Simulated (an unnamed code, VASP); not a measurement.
# Li (bcc) in two plane-wave programs

Wanted: the spread between two codes on one cell, functional and k mesh. The cell is taken from a series of runs on this material, whose earlier steps may have relaxed, scaled, displaced or heated it; both programs get it as it stands.

Calculated with the unnamed code; plane waves, with VASP 6.6.1 beside it; HSE06.

**1. Set-up**

Symmetry: Im-3m, No. 229, cubic system. Conventional cell: a = 3.431 Å, b = 3.431 Å, c = 3.431 Å, α = 90.00°, β = 90.00°, γ = 90.00°. Nearest to Li lie 8 Li at 2.97 Å.

**2. VASP: single point, HSE06**

With cell and atoms fixed, the geometry can't cause a difference; cores, projectors, grids and the points listed under the comparison can.

Lines of VASP's logs that name or quote its potential files are left out.

The run reads the wave functions of an earlier VASP run, which isn't shown here.

INCAR

```
SYSTEM = Li
PREC = Accurate
ENCUT = 650
EDIFF = 1E-06
NELM = 100
ISMEAR = -1
SIGMA = 0.05
LREAL = .FALSE.
ALGO = Normal
LHFCALC = .TRUE.
AEXX = 0.25
GGA = PE
HFSCREEN = 0.208
LASPH = .TRUE.
NBANDS = 7
PRECFOCK = Fast
LORBIT = 11
LWAVE = .FALSE.
LCHARG = .FALSE.
KPAR = 4
ISIF = 2
```

POSCAR

```
Li
1.0
   -1.7154390990      1.7154390990      1.7154390990
    1.7154390990     -1.7154390990      1.7154390990
    1.7154390990      1.7154390990     -1.7154390990
Li
1
Direct
    0.0000000000      0.0000000000      0.0000000000
```

KPOINTS

```
Automatic mesh
0
Gamma
9 9 9
0 0 0
```

Potentials, in the order of the species: Li_sv (PBE family, release 64).

The run is started by

```console
$ mpirun -np 4 vasp_std
```

Numbers of over 12 decimals in the logs are rounded to 6 here.

Log:

```text
[banner, memory and clock lines left out]
running    4 mpi-ranks, on    1 nodes
 distrk:  each k-point on    1 cores,    4 groups
 distr:  one band on    1 cores,    1 groups

 POSCAR found type information on POSCAR Li
 POSCAR found :  1 types and       1 ions
 LDA part: xc-table for (Slater+PW92), standard interpolation
 found WAVECAR, reading the header
 POSCAR, INCAR and KPOINTS ok, starting setup
 FFT: planning ... GRIDC
 FFT: planning ... GRID_SOFT
 FFT: planning ... GRID
 reading WAVECAR
 the WAVECAR file was read successfully
 initial charge from wavefunction
 entering main loop
       N       E                     dE             d eps       ncg     rms          rms(c)
DAV:   1    -0.197983143149E+01   -0.19798E+01   -0.74026E-02   490   0.234E+00    0.558E-02
DAV:   2    -0.197994687364E+01   -0.11544E-03   -0.69912E-04   581   0.279E-01    0.355E-02
DAV:   3    -0.197986315996E+01    0.83714E-04   -0.28719E-05   546   0.414E-02    0.205E-02
DAV:   4    -0.197983836157E+01    0.24798E-04   -0.14127E-05   602   0.235E-02    0.121E-02
DAV:   5    -0.197983180923E+01    0.65523E-05   -0.45041E-06   574   0.134E-02    0.737E-03
DAV:   6    -0.197983016492E+01    0.16443E-05   -0.11890E-06   455   0.723E-03    0.460E-03
DAV:   7    -0.197982981361E+01    0.35131E-06   -0.28918E-07   245   0.434E-03
   1 F= -.19798298E+01 E0= -.19773622E+01  d E =-.493532E-02
```

OUTCAR, selected parts (step 2):

```text
ion  position               nearest neighbor table
   1  0.000  0.000  0.000-

  LATTYP: Found a body centered cubic cell.
 ALAT       =     3.4308781980

 Subroutine GETGRP returns: Found 48 space group operations
 (whereof 48 operations were pure point group operations)

The static configuration has the point symmetry O_h .

 Found     35 irreducible k-points:

   k-points           NKPTS =     35   k-points in BZ     NKDIM =    729   number of bands    NBANDS=      7

   dimension x,y,z NGX =    28 NGY =   28 NGZ =   28
   dimension x,y,z NGXF=    56 NGYF=   56 NGZF=   56

   ENCUT  =  650.0 eV  47.77 Ry    6.91 a.u.   6.18  6.18  6.18*2*pi/ulx,y,z

   NELECT =       3.0000    total number of electrons

 k-points in reciprocal lattice and weights: Automatic mesh
   0.00000000  0.00000000  0.00000000       0.001
   0.11111111  0.00000000  0.00000000       0.016
   0.22222222  0.00000000  0.00000000       0.016
   0.33333333  0.00000000  0.00000000       0.016
   0.44444444  0.00000000  0.00000000       0.016
   0.11111111  0.11111111  0.00000000       0.033
   0.22222222  0.11111111  0.00000000       0.066
   0.33333333  0.11111111  0.00000000       0.066
   0.44444444  0.11111111  0.00000000       0.033
[...]
-0.44444444 -0.44444444  0.33333333       0.011
  -0.44444444  0.44444444  0.44444444       0.008

  exchange ACFDT corr.  =         0.00000000  see jH, gK, PRB 81, 115126

 average (electrostatic) potential at core
       1 -59.3494

 E-fermi :   0.6326

 k-point     1 :       0.0000    0.0000    0.0000
  band No.  band energies     occupation
      1     -49.5470      2.00000
      2      -3.7303      2.00000
      3      16.1462      0.00000
      4      16.1462      0.00000
      5      16.1463      0.00000
      6      20.8197      0.00000
      7      20.8197      0.00000

 k-point     2 :       0.1111    0.0000    0.0000
  band No.  band energies     occupation
      1     -49.5444      2.00000
      2      -3.4389      2.00000
      3      14.4925      0.00000
      4      15.1198      0.00000
      5      15.7261      0.00000
      6      18.7953      0.00000
      7      18.8512      0.00000

 k-point     3 :       0.2222    0.0000    0.0000
  band No.  band energies     occupation
      1     -49.5381      2.00000
      2      -2.5643      2.00000
      3      10.9146      0.00000
      4      13.5913      0.00000
      5      14.7508      0.00000
      6      16.9737      0.00000
      7      18.1930      0.00000

  Total        0.0127188      0.0127188      0.0127188     -0.0000000     -0.0000000      0.0000000
  in kB        1.0091825      1.0091825      1.0091825     -0.0000000     -0.0000000      0.0000000
  external PRESSURE =       1.0091825 kB  Pullay stress =       0.0000000 kB

  energy-cutoff  :      650.00
  volume of cell :       20.19
      direct lattice vectors                 reciprocal lattice vectors
    -1.715439099  1.715439099  1.715439099     0.000000000  0.291470563  0.291470563
     1.715439099 -1.715439099  1.715439099     0.291470563  0.000000000  0.291470563
     1.715439099  1.715439099 -1.715439099     0.291470563  0.291470563  0.000000000

 POSITION                                       TOTAL-FORCE (eV/Angst)
 -----------------------------------------------------------------------------------
      0.00000      0.00000      0.00000         0.000000      0.000000     -0.000000
 -----------------------------------------------------------------------------------
    total drift:                                0.000000      0.000000     -0.000000

  FREE ENERGIE OF THE ION-ELECTRON SYSTEM (eV)
  ---------------------------------------------------
  free  energy   TOTEN  =        -1.9798298136 eV

  energy  without entropy=       -1.9748944889  energy(sigma->0) =       -1.97736215

 total charge
# of ion       s       p       d       tot
------------------------------------------
    1        2.033   0.045   0.000   2.078

[... 3 further parts left out ...]
```

The run ends at a pressure of 0.10 GPa.

**3. The unnamed code: single point, HSE06**

The unnamed code runs on its default PAW (the set named soft_2) files.

The same cell, functional, mesh and smearing now go to the unnamed code.

input.yaml

```yaml
crystal:
  lattice:
    - [-1.715439099, 1.715439099, 1.715439099]
    - [1.715439099, -1.715439099, 1.715439099]
    - [1.715439099, 1.715439099, -1.715439099]
  atoms:
    - { symbol: Li, position: [0.0, 0.0, 0.0] }
basis:
  ecutwfc: 420
  xc_grid: 2
hamiltonian:
  xc: hse06
kpoints:
  mp_grid: { grid: [9, 9, 9] }
scf:
  occupations: { method: fermi_dirac, width: 0.05 }
  max_iter: 150
output:
  forces: true
  stress: true
checkpoint:
  write: "../hse06.run"
  compress: false
  write_wavefunctions: false
  write_every: 100000
```

The run is started by

```console
$ dft run input.yaml --threads 4 --pin off --max-ram 9420MiB --backend cpu --events-out ev --progress --plain --runs-dir out
```

Log:

```text
Warning: output.stress: scf.convergence.dr2_threshold = 1e-7 eV (the SCF's general default) is looser than the 1e-10 eV advised for a printed stress (1e-10 eV for each atom of the cell: 1). What an SCF threshold leaves in a stress goes as its square root, and in the free energy as the threshold itself, and one threshold admits the most on a small cell: [figures from the program's tests cut] Set scf.convergence.dr2_threshold to 1e-10 eV or tighter. The threshold is an SCF's pass mark: one that does not reach it within its budget of iterations ends unconverged, or closes short of it on a stop that the run arms, and scf.convergence.dr2_threshold's page says what that costs each kind of run
Warning: output.stress: scf.exx.energy_threshold = 1e-6 eV is looser than the 1e-8 eV advised for a stress under a hybrid functional (1e-8 eV for each atom of the cell: 1). Every SCF of the exchange loop can meet its threshold on dr2 while the loop round them stops early: no threshold on dr2 bounds what that leaves in the stress. Set scf.exx.energy_threshold to 1e-8 eV or tighter. The threshold is the loop's pass mark: a loop that does not reach it within its budget of cycles ends unconverged, and scf.exx.energy_threshold's page has the law
Engine: dft, aarch64-unknown-linux-gnu
Pseudopotentials: kind: paw
Pseudopotential: Li, paw, valence charge 3, recommended cutoff 420 eV (normal), Li.paw
Functional definition: HSE06
  parameter a = 0.25
  parameter omega = 0.11/bohr
  exchange = pbe_x - a*pbe_x_sr(omega) + a*exact_x_sr(omega)
  correlation = pbe_c
Crystal: 1 atoms, lattice volume = 20.192 Å³
Basis set: ecut = 420 eV, 381 PW (Γ), exchange–correlation on 40×40×40 points (8 copies of the dense FFT grid, shifted against one another)
Bands: 6, of which v1, the nominal top of the filled ones, is band 2 counted from 1 (1 counted from 0)
Symmetry: 48 space group operations
Space group: Im-3m (ITA 229), of the structure as read, at distance tolerance 2.7e-5 Å
k-points: 35 of 729
Non-local potential: Li, projectors of the file, l = 0: 3, l = 1: 2, l = 2: 1
PAW form: soft (Blöchl's): semilocal exchange-correlation on the pseudo side does not see the compensation charge
PAW one-centre angular grid: Li, 110 points (default); XC on 96 Gauss nodes
Initial density: superposition of atomic densities (neutral atoms: chi_scale 0, normalization atom), corrected by the library's trained network
Initial wavefunctions: pseudopotential atomic-orbital guess
Functional: x = pbe(κ = 0.804, μ = 0.219515), c = pbe(β = 0.066725), warm-up for x = pbe(κ = 0.804, μ = 0.219515) + 0.25 (exact − pbe) at short range (hse, ω = 0.207870 Å⁻¹), c = pbe(β = 0.066725); HSE06 as pw.x's `hse` composes it (authors' and Libxc's form: `xc: wpbeh`)
SCF iter   1: F=—  HF=-204.691907 eV  |F-HF|=—  |Δ(HF+E_count)|=         —  Δρ=1.34e-4  dr2=2.68e-6  ethr=1.77e-3  ⟨swp⟩=5.7  Hψ=983  notcnv=0
preconditioner: auto → none  [insulator: Δε(μ)=0.255 eV  Ē_g=10.704 eV  σ=0.050 eV  W_gap=0.68  n_scr=0 (ndim 8)  ℏωp=8.3 eV  f_vac=0.000  D(μ)=0.68/eV (n_scr^D=0)]
SCF iter   2: F=—  HF=-204.691908 eV  |F-HF|=—  |Δ(HF+E_count)|=   5.91e-7  Δρ=6.45e-5  dr2=6.17e-7  ethr=8.93e-8  ⟨swp⟩=3.3  Hψ=361  notcnv=0  defer=2
iter 3 solved again at ethr=1.09e-10 eV; its pass at ethr=2.06e-8 eV (dr2=3.27e-9 eV) is discarded
SCF iter   3: F=—  HF=-204.691908 eV  |F-HF|=—  |Δ(HF+E_count)|=   1.29e-7  Δρ=5.66e-6  dr2=3.28e-9  ethr=1.09e-10  ⟨swp⟩=2.0  Hψ=594  notcnv=0
SCF iter   4: F=-204.691908 eV  HF=-204.691908 eV  |F-HF|=1.20e-11  |Δ(HF+E_count)|=   7.36e-9  Δρ=2.46e-7  dr2=5.16e-12  ethr=1.09e-10  ⟨swp⟩=2.6  Hψ=287  notcnv=0
SCF 1 converged in 4 iterations: F = -204.691908 eV  dr2 = 5.16e-12
  greatest PAW one-centre occupation: 1.000 electrons in one spin orbital (limit 2), on the Li atom at site 0 (counted from 0), in its partial waves of l = 0
Initial density: handed on by an earlier stage of this run
Initial wavefunctions: those handed on with the density
Functional: x = pbe(κ = 0.804, μ = 0.219515) + 0.25 (exact − pbe) at short range (hse, ω = 0.207870 Å⁻¹), c = pbe(β = 0.066725); HSE06 as pw.x's `hse` composes it (authors' and Libxc's form: `xc: wpbeh`)
Exchange kernel: α = 0.2500, screened, ω = 0.2079 Å⁻¹, Wigner–Seitz truncation, v(0) = 1046.8957 eV·Å³, q-mesh 9×9×9, nearest image of the exchange supercell L = 26.74 Å, pair-density grid 12×12×12, without the augmentation charges, whose exchange is taken in its separable form by FFT convolution over the k-point mesh (sized by the pseudopotential files, 18×18×18 at the most), smooth part of the exact exchange by density-matrix convolution
Frozen-core exchange: fock
iter 1 solved again at ethr=3.65e-6 eV; its pass at ethr=1.00e-1 eV (dr2=1.09e-4 eV) is discarded
SCF iter   1: F=—  HF=-204.743267 eV  |F-HF|=—  |Δ(HF+E_count)|=         —  Δρ=1.42e-3  dr2=1.21e-4  ethr=3.65e-6  ⟨swp⟩=4.6  Hψ=1115  notcnv=0
preconditioner: auto → none  [insulator: Δε(μ)=0.326 eV  Ē_g=11.593 eV  σ=0.050 eV  W_gap=0.72  n_scr=0 (ndim 8)  ℏωp=8.3 eV  f_vac=0.000  D(μ)=0.66/eV (n_scr^D=0)]
SCF iter   2: F=—  HF=-204.743092 eV  |F-HF|=—  |Δ(HF+E_count)|=   1.75e-4  Δρ=6.16e-4  dr2=3.20e-5  ethr=3.65e-6  ⟨swp⟩=3.0  Hψ=299  notcnv=0
SCF iter   3: F=—  HF=-204.743063 eV  |F-HF|=—  |Δ(HF+E_count)|=   2.94e-5  Δρ=3.86e-5  dr2=1.40e-5  ethr=7.02e-7  ⟨swp⟩=3.0  Hψ=299  notcnv=0
SCF iter   4: F=—  HF=-204.743280 eV  |F-HF|=—  |Δ(HF+E_count)|=   2.18e-4  Δρ=9.44e-5  dr2=5.53e-7  ethr=4.20e-9  ⟨swp⟩=4.1  Hψ=599  notcnv=0
SCF iter   5: F=-204.743278 eV  HF=-204.743279 eV  |F-HF|=6.38e-7  |Δ(HF+E_count)|=   1.57e-6  Δρ=1.57e-6  dr2=6.59e-8  ethr=4.20e-9  ⟨swp⟩=3.9  Hψ=354  notcnv=0
SCF 2 converged in 5 iterations: F = -204.743278 eV  dr2 = 6.59e-8
  greatest PAW one-centre occupation: 0.999 electrons in one spin orbital (limit 2), on the Li atom at site 0 (counted from 0), in its partial waves of l = 0
hybrid outer 1: dexx = +2.346e-4 eV, tail = 8.13e-7 eV
Exchange kernel: α = 0.2500, screened, ω = 0.2079 Å⁻¹, Wigner–Seitz truncation, v(0) = 1046.8957 eV·Å³, q-mesh 9×9×9, nearest image of the exchange supercell L = 26.74 Å, pair-density grid 12×12×12, without the augmentation charges, whose exchange is taken in its separable form by FFT convolution over the k-point mesh (sized by the pseudopotential files, 18×18×18 at the most), smooth part of the exact exchange by density-matrix convolution
Frozen-core exchange: fock
SCF iter   1: F=—  HF=-204.743282 eV  |F-HF|=—  |Δ(HF+E_count)|=         —  Δρ=5.98e-6  dr2=2.53e-9  ethr=1.35e-7  ⟨swp⟩=3.8  Hψ=549  notcnv=0
preconditioner: auto → none  [insulator: Δε(μ)=0.328 eV  Ē_g=11.597 eV  σ=0.050 eV  W_gap=0.72  n_scr=0 (ndim 8)  ℏωp=8.3 eV  f_vac=0.000  D(μ)=0.66/eV (n_scr^D=0)]
SCF iter   2: F=-204.743282 eV  HF=-204.743282 eV  |F-HF|=3.03e-10  |Δ(HF+E_count)|=   1.49e-8  Δρ=1.58e-6  dr2=7.91e-10  ethr=6.89e-11  ⟨swp⟩=4.0  Hψ=377  notcnv=0
SCF 3 converged in 2 iterations: F = -204.743282 eV  dr2 = 7.91e-10
  Residual-converged pass: ⟨swp⟩=1.8  Hψ=240  notcnv=0  max |occ|·‖R‖ = 2.4e-6 eV (tolerance 2.4e-6 eV)  dr2=7.91e-10  dr2_onsite=5.50e-11  max |Δocc| = 8.1e-13
hybrid outer 2: dexx = +7.658e-9 eV, tail = 2.01e-9 eV, Δε = 6.32e-4 eV (about 3.48e-5 eV left of the loop's levels)
hybrid SCF converged: 2 outer / 7 inner (+4 warm-up), last move |dexx| = 7.66e-9 eV, tail = 2.01e-9 eV
Stability not checked: this state was not tested for a lower state beside it, because the functional holds exact exchange (a hybrid, or Hartree-Fock), whose exchange loop this test does not read (fock_operator; see scf.lower_state_search)
Free energy (F): -204.743282 eV
Frozen-core exchange: fock
Harris-Foulkes:  -204.743282 eV  (|F-HF|=3.03e-10)
Internal energy: -204.738347 eV  (E = F + TS)
E sigma→0 (E₀):  -204.740814 eV
Entropy (-TS):   -0.004935 eV (-4.935 meV/atom)
Fermi energy:    1.030698 eV
--- Per-component energies (eV) ---
  E_band       = -98.854695
  E_kinetic    = 21.251134
  E_local      = -132.163160  (includes V_loc(G=0)·N_el)
  E_nonlocal   = -33.257808
  E_hartree    = 39.277058
  E_xc         = -8.413745
  E_vxc        = -10.672659  (∫ρ·V_xc dr)
  E_exx        = -11.046956  (= α·E_x^exact, valence–valence)
  E_paw        = -11.651301  (= ΣΔE_a)
  E_vpaw       = -0.472856  (= ΣTr[D̂ρ^β])
  E_aug_tail   = 0.000006  (compensation charges beyond the density's cutoff)
  E_ewald      = -68.733574
  E_smearing   = -0.004935  (= −TS)
  E_closure    = 0.000000  (closes the sum)
  Σ components = -204.743282   (vs F -204.743282, Δ=-2.84e-14)
--- Forces (eV/Å), atoms counted from 1 ---
  atom   1  Li     0.00000000     0.00000000     0.00000000
  max |Σ_I F_I| component: 7.06e-34 eV/Å
--- Stress (GPa, compression-positive) ---
        0.368239      -0.000000      -0.000000
        0.000000       0.368239       0.000000
       -0.000000      -0.000000       0.368239
  P = ⅓ Tr σ = 0.3682 GPa (3.682 kbar)
--- Band table (eV; the first three rows and the last of 35) ---
  k-point 0: bands = ["-49.1326", "-3.3278", "16.6164", "16.6164"]
  k-point 1: bands = ["-49.1301", "-3.0381", "14.9252", "15.5711"]
  k-point 2: bands = ["-49.1238", "-2.1645", "11.3204", "14.0291"]
  k-point 34: bands = ["-49.1002", "5.7338", "7.3416", "7.3416"]
  guard bands above this table: 2 of the run's 6 bands. The solve was not asked for them (output.publish_guard_bands: true or output.eigenvalues: true publishes all)
```

The job ended after 23 s (4 threads of Arm Neoverse V2, overloaded host).

The run ends at a pressure of 0.37 GPa.

**4. Side by side**

Known differences besides the potentials themselves: exact exchange at q = 0 is treated differently, which shows on coarse meshes; the cutoff is 420 eV in the unnamed code and 650 eV in VASP; VASP takes a coarser grid for exact exchange (PRECFOCK = Fast). Total energies have different zeros and are not compared.

Both answers:

```csv
quantity,unnamed code,VASP,difference
pressure (GPa),0.37,0.10,+0.27
```

**5. Summary of results**

```json
{
  "difference in pressure (single point, HSE06)": "0.27 GPa"
}
```

What this shows: The difference in pressure is 0.27 GPa (single point, HSE06), within the 1 GPa picked in this series as the mark of a large difference. Such differences can come from data sets, numerical settings and the points named under the comparisons, not from the functional's error against experiment.

[Lines on the potential files, build, host, timing and source positions are cut from VASP's logs without a mark.]

[Logs are printed without paths, hosts, clocks, repeated set-up lines and the standing remarks that a program may print on its own settings, such as how far it seeks lower states.]

[Hosts, paths, dates, database ids (printed as entryN), source tags and the programs' standing remarks are cut or masked in the printed files.]

[VASP runs that did not converge can be left out without a line of their own.]
